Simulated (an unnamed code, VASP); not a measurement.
## ZrCu in two plane-wave programs

Aim: how closely do two programs agree when they are given the same cell, functional and k mesh? The cell is taken from a series of runs on this material, whose earlier steps may have relaxed, scaled, displaced or heated it; both programs get it as it stands.

Main program and level: unnamed code; plane waves, with VASP 6.6.1 beside it; PBEsol.

## (1) The structure

Symmetry: Pm-3m, No. 221, cubic system. The conventional cell has a = 3.225 Å, b = 3.225 Å, c = 3.225 Å, α = 90.00°, β = 90.00°, γ = 90.00°. Nearest to Zr lie 8 Cu at 2.79 Å. Cu has 8 Zr at 2.79 Å nearest. Farther neighbours are not listed.

As a file:

```xyz
2
Lattice="3.2253 0.0000 0.0000 0.0000 3.2253 0.0000 0.0000 0.0000 3.2253" Properties=species:S:1:pos:R:3 pbc="T T T"
Zr    1.6127    1.6127    1.6127
Cu    0.0000    0.0000    0.0000
```

## (2) VASP: relaxation of cell and atoms, PBEsol

The relaxed volume is the usual yardstick between codes: in a stiff, nearly cubic crystal its relative difference is about their pressure difference at one cell divided by the bulk modulus.

Lines of VASP's logs that name or quote its potential files are left out.

Contents of INCAR:

```
SYSTEM = ZrCu
PREC = Accurate
ENCUT = 600
EDIFF = 1E-07
NELM = 120
ISMEAR = 1
SIGMA = 0.2
LREAL = .FALSE.
ALGO = Normal
GGA = PS
NBANDS = 17
LASPH = .TRUE.
LORBIT = 11
LWAVE = .FALSE.
LCHARG = .FALSE.
ISIF = 3
IBRION = 2
NSW = 80
EDIFFG = -0.005
GGA_COMPAT = .FALSE.
NELMIN = 4
KPAR = 2
```

Contents of POSCAR:

```
ZrCu
1.0
    3.2253280000      0.0000000000      0.0000000000
    0.0000000000      3.2253280000      0.0000000000
    0.0000000000      0.0000000000      3.2253280000
Zr Cu
1 1
Direct
    0.5000000000      0.5000000000      0.5000000000
    0.0000000000      0.0000000000      0.0000000000
```

Contents of KPOINTS:

```
Automatic mesh
0
Gamma
16 16 16
0 0 0
```

PAW data sets: Zr_sv and Cu (PBE family, release 64).

Launch:

```
> mpirun -np 2 vasp_std
```

Numbers of over 12 decimals in the logs are rounded to 6 here.

Log:

```text
[banner, memory and clock lines left out]
running    2 mpi-ranks, on    1 nodes
 distrk:  each k-point on    1 cores,    2 groups
 distr:  one band on    1 cores,    1 groups

 POSCAR found type information on POSCAR ZrCu
 POSCAR found :  2 types and       2 ions
|                                                                             |
|               ----> ADVICE to this user running VASP <----                  |
|                                                                             |
|     You enforced a specific xc type in the INCAR file but a different       |
|     [... a line on the potential file left out ...]
|     I HOPE YOU KNOW WHAT YOU ARE DOING!                                     |
|                                                                             |

 LDA part: xc-table for (Slater+PW92), standard interpolation
 POSCAR, INCAR and KPOINTS ok, starting setup
 FFT: planning ... GRIDC
 FFT: planning ... GRID_SOFT
 FFT: planning ... GRID
 WAVECAR not read
 entering main loop
       N       E                     dE             d eps       ncg     rms          rms(c)
DAV:   1     0.195564345527E+03    0.19556E+03   -0.12816E+04  5764   0.197E+03
DAV:   2    -0.178949552982E+01   -0.19735E+03   -0.19175E+03  6042   0.399E+02
DAV:   3    -0.152438928246E+02   -0.13454E+02   -0.13104E+02  9673   0.104E+02
DAV:   4    -0.157259185249E+02   -0.48203E+00   -0.47924E+00  7317   0.152E+01
DAV:   5    -0.157473667249E+02   -0.21448E-01   -0.21430E-01  8764   0.270E+00    0.187E+01
DAV:   6    -0.173211343341E+02   -0.15738E+01   -0.52927E+01  5803   0.165E+02    0.114E+01
DAV:   7    -0.137109353469E+02    0.36102E+01   -0.10614E+01  6149   0.606E+01    0.361E+00
DAV:   8    -0.138810143024E+02   -0.17008E+00   -0.26778E+00  8248   0.328E+01    0.467E+00
DAV:   9    -0.136045919007E+02    0.27642E+00   -0.12453E+00  7597   0.242E+01    0.617E-01
DAV:  10    -0.136091027263E+02   -0.45108E-02   -0.46301E-02  6642   0.203E+00    0.470E-01
DAV:  11    -0.136081479592E+02    0.95477E-03   -0.35710E-03  7970   0.734E-01    0.124E-01
DAV:  12    -0.136081321096E+02    0.15850E-04   -0.38789E-04  7794   0.185E-01    0.340E-02
DAV:  13    -0.136081282576E+02    0.38520E-05   -0.34431E-05  8469   0.961E-02    0.219E-02
DAV:  14    -0.136081266357E+02    0.16219E-05   -0.52094E-06  7969   0.492E-02    0.980E-03
DAV:  15    -0.136081264828E+02    0.15291E-06   -0.16652E-06  9186   0.180E-02    0.950E-04
DAV:  16    -0.136081264420E+02    0.40729E-07   -0.80095E-08  3229   0.651E-03
   1 F= -.13608126E+02 E0= -.13605884E+02  d E =-.136081E+02
 curvature:   0.00 expect dE= 0.000E+00 dE for cont linesearch  0.000E+00
 trial: gam= 0.00000 g(F)=  0.000E+00 g(S)=  0.145E-03 ort = 0.000E+00 (trialstep = 0.100E+01)
 search vector abs. value=  0.145E-03
 bond charge predicted
       N       E                     dE             d eps       ncg     rms          rms(c)
DAV:   1    -0.136121052538E+02   -0.39788E-02   -0.75369E-02  6683   0.521E+00    0.592E-01
DAV:   2    -0.136126099959E+02   -0.50474E-03   -0.54132E-02  5991   0.552E+00    0.485E-01
DAV:   3    -0.136082721030E+02    0.43379E-02   -0.21097E-02  6358   0.356E+00    0.130E-01
DAV:   4    -0.136081110834E+02    0.16102E-03   -0.12116E-03  9115   0.473E-01    0.721E-02
DAV:   5    -0.136081117468E+02   -0.66335E-06   -0.42543E-05  8402   0.789E-02    0.376E-02
DAV:   6    -0.136081163386E+02   -0.45918E-05   -0.48941E-05  8994   0.790E-02    0.712E-03
DAV:   7    -0.136081162289E+02    0.10964E-06   -0.16708E-06  6586   0.124E-02    0.512E-03
DAV:   8    -0.136081158287E+02    0.40025E-06   -0.56267E-07  7464   0.121E-02    0.833E-04
DAV:   9    -0.136081158411E+02   -0.12420E-07   -0.26615E-08  2994   0.162E-03
   2 F= -.13608116E+02 E0= -.13605864E+02  d E =0.106009E-04
 trial-energy change:    0.000011  1 .order    0.000005   -0.000145    0.000154
 step:   0.4549(harm=  0.4845)  dis= 0.00000  next Energy=   -13.608159 (dE=-0.325E-04)
 bond charge predicted
       N       E                     dE             d eps       ncg     rms          rms(c)
DAV:   1    -0.136093505172E+02   -0.12347E-02   -0.22396E-02  6721   0.283E+00    0.327E-01
DAV:   2    -0.136095526654E+02   -0.20215E-03   -0.16859E-02  5976   0.309E+00    0.266E-01
DAV:   3    -0.136081908383E+02    0.13618E-02   -0.62286E-03  6343   0.195E+00    0.664E-02
DAV:   4    -0.136081505781E+02    0.40260E-04   -0.34097E-04  9181   0.225E-01    0.398E-02
DAV:   5    -0.136081523319E+02   -0.17539E-05   -0.14188E-05  8398   0.538E-02    0.193E-02
DAV:   6    -0.136081567602E+02   -0.44282E-05   -0.13431E-05  8850   0.300E-02    0.440E-03
DAV:   7    -0.136081568341E+02   -0.73916E-07   -0.46769E-07  6240   0.819E-03
   3 F= -.13608157E+02 E0= -.13605910E+02  d E =-.303921E-04
 curvature:  -0.24 expect dE=-0.678E-06 dE for cont linesearch -0.678E-06
 trial: gam= 0.00000 g(F)=  0.652E-65 g(S)=  0.281E-05 ort =-0.202E-04 (trialstep = 0.891E+00)
 search vector abs. value=  0.281E-05
 reached required accuracy - stopping structural energy minimisation
```

OUTCAR, selected parts (step 2):

```text
ion  position               nearest neighbor table
   1  0.500  0.500  0.500-   2 2.79   2 2.79   2 2.79   2 2.79   2 2.79   2 2.79   2 2.79   2 2.79

  LATTYP: Found a simple cubic cell.
 ALAT       =     3.2253280000

 Subroutine GETGRP returns: Found 48 space group operations
 (whereof 48 operations were pure point group operations)

The static configuration has the point symmetry O_h .

 Found    165 irreducible k-points:

   k-points           NKPTS =    165   k-points in BZ     NKDIM =    165   number of bands    NBANDS=     17

   dimension x,y,z NGX =    28 NGY =   28 NGZ =   28
   dimension x,y,z NGXF=    56 NGYF=   56 NGZF=   56

   ENCUT  =  600.0 eV  44.10 Ry    6.64 a.u.   6.44  6.44  6.44*2*pi/ulx,y,z

   NELECT =      23.0000    total number of electrons

 k-points in reciprocal lattice and weights: Automatic mesh
   0.00000000  0.00000000  0.00000000       0.000
   0.06250000  0.00000000  0.00000000       0.001
   0.12500000  0.00000000  0.00000000       0.001
   0.18750000  0.00000000  0.00000000       0.001
   0.25000000  0.00000000  0.00000000       0.001
   0.31250000  0.00000000  0.00000000       0.001
   0.37500000  0.00000000  0.00000000       0.001
   0.43750000  0.00000000  0.00000000       0.001
   0.50000000  0.00000000  0.00000000       0.001
[...]
0.50000000  0.50000000  0.43750000       0.001
   0.50000000  0.50000000  0.50000000       0.000

 average (electrostatic) potential at core
       1 -74.4180       2 -62.4886

 E-fermi :   8.8782

 k-point     1 :       0.0000    0.0000    0.0000
  band No.  band energies     occupation
    ...
      8       5.7708      2.00000
      9       5.7708      2.00000
     10       5.7708      2.00000
     11       8.7809      1.72546
     12       8.7809      1.72546
     13      12.9971      0.00000
     14      12.9971      0.00000
     15      12.9971      0.00000
     16      15.8985      0.00000
     17      15.8985      0.00000

 k-point     2 :       0.0625    0.0000    0.0000
  band No.  band energies     occupation
    ...
      8       5.7683      2.00000
      9       5.7683      2.00000
     10       5.7759      2.00000
     11       8.7645      1.81085
     12       8.7997      1.61090
     13      12.7501     -0.00000
     14      12.7501     -0.00000
     15      12.9921      0.00000
     16      15.6389      0.00000
     17      16.2020      0.00000

 k-point     3 :       0.1250    0.0000    0.0000
  band No.  band energies     occupation
    ...
      8       5.7614      2.00000
      9       5.7614      2.00000
     10       5.7907      2.00000
     11       8.7163      1.98506
     12       8.8378      1.33460
     13      12.2079     -0.00000
     14      12.2079     -0.00000
     15      12.9778      0.00000
     16      15.0288      0.00000
     17      16.9142      0.00000

  Total       -0.0062297     -0.0062297     -0.0062297      0.0000000      0.0000000     -0.0000000
  in kB       -0.2970425     -0.2970425     -0.2970425      0.0000000      0.0000000     -0.0000000
  external PRESSURE =      -0.2970425 kB  Pullay stress =       0.0000000 kB

  energy-cutoff  :      600.00
  volume of cell :       33.60
      direct lattice vectors                 reciprocal lattice vectors
     3.226913419 -0.000000000 -0.000000000     0.309893657  0.000000000 -0.000000000
    -0.000000000  3.226913419 -0.000000000     0.000000000  0.309893657  0.000000000
     0.000000000 -0.000000000  3.226913419     0.000000000  0.000000000  0.309893657

 POSITION                                       TOTAL-FORCE (eV/Angst)
 -----------------------------------------------------------------------------------
      1.61346      1.61346      1.61346        -0.000000     -0.000000      0.000000
      0.00000      0.00000      0.00000         0.000000      0.000000      0.000000
 -----------------------------------------------------------------------------------
    total drift:                                0.000000      0.000000      0.000000

  FREE ENERGIE OF THE ION-ELECTRON SYSTEM (eV)
  ---------------------------------------------------
  free  energy   TOTEN  =       -13.6081568341 eV

  energy  without entropy=      -13.6014163156  energy(sigma->0) =      -13.60590999

 reached required accuracy - stopping structural energy minimisation

 total charge
# of ion       s       p       d       tot
------------------------------------------
    1        2.216   5.971   1.630   9.818
    2        0.560   0.391   9.105  10.057
--------------------------------------------------
tot          2.776   6.363  10.736  19.875

[... 3 further parts left out ...]
```

CONTCAR:

```
ZrCu
   1.00000000000000
     3.2269134189758391   -0.0000000000000000   -0.0000000000000000
    -0.0000000000000000    3.2269134189758391   -0.0000000000000000
     0.0000000000000000   -0.0000000000000000    3.2269134189758391
  Zr              Cu
     1     1
Direct
     0.5000000000000000    0.5000000000000000    0.5000000000000000
     0.0000000000000000    0.0000000000000000    0.0000000000000000
```

(Continued in part 2 of 2.)

[Lines on the potential files, build, host, timing and source positions are cut from VASP's logs without a mark.]

[Logs are printed without paths, hosts, clocks, repeated set-up lines and the standing remarks that a program may print on its own settings, such as how far it seeks lower states.]

[Hosts, paths, dates, database ids (printed as entryN), source tags and the programs' standing remarks are cut or masked in the printed files.]

[VASP runs that did not converge can be left out without a line of their own.]
